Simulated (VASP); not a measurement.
# CdSe (F-43m) in VASP: notebook, part 2 of 2

VASP 6.6.1. The steps go on from the part before.

## (3) Xc cell, LDA (PW92)

POSCAR reads:

```
CdSe
1.0
    0.0000000000      3.0702711986      3.0702711986
    3.0702711986      0.0000000000      3.0702711986
    3.0702711986      3.0702711986      0.0000000000
Cd Se
1 1
Direct
    0.0000000000      0.0000000000      0.0000000000
    0.2500000000      0.2500000000      0.2500000000
```

INCAR.step1 reads:

```
ALGO = Normal
EDIFF = 1E-7
EDIFFG = -0.005
ENCUT = 600
GGA = PW92
GGA_COMPAT = F
IBRION = 2
ISIF = 3
ISMEAR = 0
LASPH = T
LCHARG = F
LREAL = F
LWAVE = F
NELM = 150
NSW = 60
PREC = Accurate
SIGMA = 0.02
```

INCAR.step2 reads:

```
ALGO = Normal
EDIFF = 1E-7
EDIFFG = -0.005
ENCUT = 600
GGA = PW92
GGA_COMPAT = F
IBRION = 2
ISIF = 3
ISMEAR = 0
LASPH = T
LCHARG = F
LREAL = F
LWAVE = F
NELM = 150
NSW = 40
PREC = Accurate
SIGMA = 0.02
```

INCAR.step3 reads:

```
ALGO = Normal
EDIFF = 1E-7
ENCUT = 600
GGA = PW92
GGA_COMPAT = F
ISIF = 2
ISMEAR = 0
LASPH = T
LCHARG = F
LREAL = F
LWAVE = F
NBANDS = 16
NELM = 150
PREC = Accurate
SIGMA = 0.02
```

KPOINTS reads:

```
k-points
0
Gamma
  6 6 6
```

KPOINTS_OPT reads:

```
path GXWKGLUWLK,UX
8
line-mode
reciprocal
 0.0000000000  0.0000000000  0.0000000000  G
 0.5000000000  0.0000000000  0.5000000000  X

 0.5000000000  0.0000000000  0.5000000000  X
 0.5000000000  0.2500000000  0.7500000000  W

 0.5000000000  0.2500000000  0.7500000000  W
 0.3750000000  0.3750000000  0.7500000000  K

 0.3750000000  0.3750000000  0.7500000000  K
 0.0000000000  0.0000000000  0.0000000000  G

 0.0000000000  0.0000000000  0.0000000000  G
 0.5000000000  0.5000000000  0.5000000000  L

 0.5000000000  0.5000000000  0.5000000000  L
 0.6250000000  0.2500000000  0.6250000000  U

 0.6250000000  0.2500000000  0.6250000000  U
 0.5000000000  0.2500000000  0.7500000000  W

 0.5000000000  0.2500000000  0.7500000000  W
 0.5000000000  0.5000000000  0.5000000000  L

 0.5000000000  0.5000000000  0.5000000000  L
 0.3750000000  0.3750000000  0.7500000000  K

 0.6250000000  0.2500000000  0.6250000000  U
 0.5000000000  0.0000000000  0.5000000000  X
```

Potentials or basis: VASP PAW LDA potentials, release 64 (Cd, Se).

Command:

```bash
> cat potpaw_LDA.64/Cd/POTCAR potpaw_LDA.64/Se/POTCAR > POTCAR
> cp INCAR.step1 INCAR
> cp POSCAR.step1 POSCAR
> mpirun -np 1 vasp_std > vasp.out
> cp CONTCAR POSCAR
> rm WAVECAR CHG
> cp INCAR.step2 INCAR
> mpirun -np 1 vasp_std > vasp.out
> cp CONTCAR POSCAR
> rm WAVECAR CHG
> cp INCAR.step3 INCAR
> mpirun -np 1 vasp_std > vasp.out
```

OUTCAR:

```text
EDIFF = 1E-7
   ENCUT = 600
   GGA = PW92
   ISIF = 2
   ISMEAR = 0
   LASPH = T
   LREAL = F
   NELM = 150
   PREC = Accurate

 ion  position               nearest neighbor table
   1  0.000  0.000  0.000-   2 2.61   2 2.61   2 2.61   2 2.61
   2  0.250  0.250  0.250-   1 2.61   1 2.61   1 2.61   1 2.61

  LATTYP: Found a face centered cubic cell.
 ALAT       =     6.0225036541

  Lattice vectors:

 A1 = (   0.0000000000,   3.0112518270,   3.0112518270)
[... 487 lines left out ...]
------------------------ aborting loop because EDIFF is reached ----------------------------------------

  FORCE on cell =-STRESS in cart. coord.  units (eV):
  Direction    XX          YY          ZZ          XY          YZ          ZX
  --------------------------------------------------------------------------------------
  -------------------------------------------------------------------------------------
  Total        0.0000569      0.0000569      0.0000569     -0.0000000     -0.0000000     -0.0000000
  in kB        0.0016703      0.0016703      0.0016703     -0.0000000     -0.0000000     -0.0000000
  external PRESSURE =       0.0016703 kB  Pullay stress =       0.0000000 kB

 VOLUME and BASIS-vectors are now :
 -----------------------------------------------------------------------------
  energy-cutoff  :      600.00
  volume of cell :       54.61
      direct lattice vectors                 reciprocal lattice vectors
     0.000000000  3.011251827  3.011251827    -0.166043901  0.166043901  0.166043901
     3.011251827  0.000000000  3.011251827     0.166043901 -0.166043901  0.166043901
     3.011251827  3.011251827  0.000000000     0.166043901  0.166043901 -0.166043901

 POSITION                                       TOTAL-FORCE (eV/Angst)
 -----------------------------------------------------------------------------------
      0.00000      0.00000      0.00000        -0.000000      0.000000     -0.000000
      1.50563      1.50563      1.50563         0.000000     -0.000000      0.000000
 -----------------------------------------------------------------------------------
    total drift:                                0.000000      0.000000      0.000000

  FREE ENERGIE OF THE ION-ELECTRON SYSTEM (eV)
  ---------------------------------------------------
  free  energy   TOTEN  =        -6.7521830789 eV

  energy  without entropy=       -6.7521830789  energy(sigma->0) =       -6.75218308
```

OUTCAR.step1:

```text
EDIFF = 1E-7
   EDIFFG = -0.005
   ENCUT = 600
   GGA = PW92
   IBRION = 2
   ISIF = 3
   ISMEAR = 0
   LASPH = T
   LREAL = F
   NELM = 150
   NSW = 60
   PREC = Accurate

[... 279 lines left out ...]
      2      -7.0042      2.00000
      3      -7.0042      2.00000
      4      -7.0042      2.00000
      5      -6.5929      2.00000
      6      -6.5929      2.00000
      7       1.0664      2.00000
      8       1.0665      2.00000
      9       1.0665      2.00000
     10       1.4880      0.00000
     11       6.8624      0.00000
     12       6.8624      0.00000
     13       6.8624      0.00000
[... 267 lines left out ...]
  FREE ENERGIE OF THE ION-ELECTRON SYSTEM (eV)
  ---------------------------------------------------
  free  energy   TOTEN  =        -6.7531734929 eV

  energy  without entropy=       -6.7531734929  energy(sigma->0) =       -6.75317349

 reached required accuracy - stopping structural energy minimisation
```

OUTCAR.step2:

```text
EDIFF = 1E-7
   EDIFFG = -0.005
   ENCUT = 600
   GGA = PW92
   IBRION = 2
   ISIF = 3
   ISMEAR = 0
   LASPH = T
   LREAL = F
[... 475 lines left out ...]
      0.00000      0.00000      0.00000         0.000000      0.000000      0.000000
      1.50563      1.50563      1.50563        -0.000000     -0.000000     -0.000000
 -----------------------------------------------------------------------------------
    total drift:                                0.000000      0.000000      0.000000

  FREE ENERGIE OF THE ION-ELECTRON SYSTEM (eV)
  ---------------------------------------------------
  free  energy   TOTEN  =        -6.7521830899 eV

  energy  without entropy=       -6.7521830899  energy(sigma->0) =       -6.75218309

 reached required accuracy - stopping structural energy minimisation
```

Run time: 83 s. Hardware: 1 thread of Intel Xeon Platinum 8488C (Sapphire Rapids), shared host; peak memory 0.19 GiB.

Results:

```yaml
Free_energy: -6.7522 eV
Relaxed_volume: 27.30 Å³/atom
Relaxed_cell: a = 4.259 Å, b = 4.259 Å, c = 4.259 Å, α = 60.00°, β = 60.00°, γ = 60.00°
Space_group_after_relaxing_to_0.05_Å: F-43m (No. 216)
Pressure_after_relaxing: 0.0 GPa
Band_gap_on_the_k_mesh: 0.42 eV, direct
Band_gap_along_the_path: 0.42 eV, direct
```

Step by step:
```csv
step,energy change (eV),largest force (eV/Å),pressure (GPa),volume (Å³)
1,0.0000,0.0000,-2.94,57.88
2,-0.0279,0.0000,1.20,53.55
3,-0.0317,0.0000,0.00,54.61
```

Final structure:
```yaml
crystal:
  lattice:
    - [0.00000, 3.01125, 3.01125]
    - [3.01125, 0.00000, 3.01125]
    - [3.01125, 3.01125, 0.00000]
  atoms:
    - { symbol: Cd, position: [0.00000, 0.00000, 0.00000] }
    - { symbol: Se, position: [0.25000, 0.25000, 0.25000] }
```

Levels at the corners of the path, in eV from the valence-band top:
| point | band 7 | band 8 | band 9 | band 10 | band 11 | band 12 |
| --- | --- | --- | --- | --- | --- | --- |
| Γ | 0.00 | 0.00 | 0.00 | 0.42 | 5.80 | 5.80 |
| X | -4.30 | -1.99 | -1.99 | 2.88 | 3.63 | 9.03 |
| X | -4.30 | -1.99 | -1.99 | 2.88 | 3.63 | 9.03 |
| W | -4.21 | -2.40 | -2.39 | 5.05 | 5.06 | 6.34 |
| W | -4.21 | -2.40 | -2.39 | 5.05 | 5.06 | 6.34 |
| K | -4.25 | -2.72 | -1.63 | 3.52 | 5.09 | 8.14 |
| K | -4.25 | -2.72 | -1.63 | 3.52 | 5.09 | 8.14 |
| Γ | 0.00 | 0.00 | 0.00 | 0.42 | 5.80 | 5.80 |
| Γ | 0.00 | 0.00 | 0.00 | 0.42 | 5.80 | 5.80 |
| L | -4.66 | -0.81 | -0.81 | 2.23 | 6.32 | 6.32 |
| L | -4.66 | -0.81 | -0.81 | 2.23 | 6.32 | 6.32 |
| U | -4.25 | -2.72 | -1.63 | 3.52 | 5.09 | 8.14 |
| U | -4.25 | -2.72 | -1.63 | 3.52 | 5.09 | 8.14 |
| W | -4.21 | -2.40 | -2.39 | 5.05 | 5.06 | 6.34 |
| W | -4.21 | -2.40 | -2.39 | 5.05 | 5.06 | 6.34 |
| L | -4.66 | -0.81 | -0.81 | 2.23 | 6.32 | 6.32 |
| L | -4.66 | -0.81 | -0.81 | 2.23 | 6.32 | 6.32 |
| K | -4.25 | -2.72 | -1.63 | 3.52 | 5.09 | 8.14 |
| U | -4.25 | -2.72 | -1.63 | 3.52 | 5.09 | 8.14 |
| X | -4.30 | -1.99 | -1.99 | 2.88 | 3.63 | 9.03 |
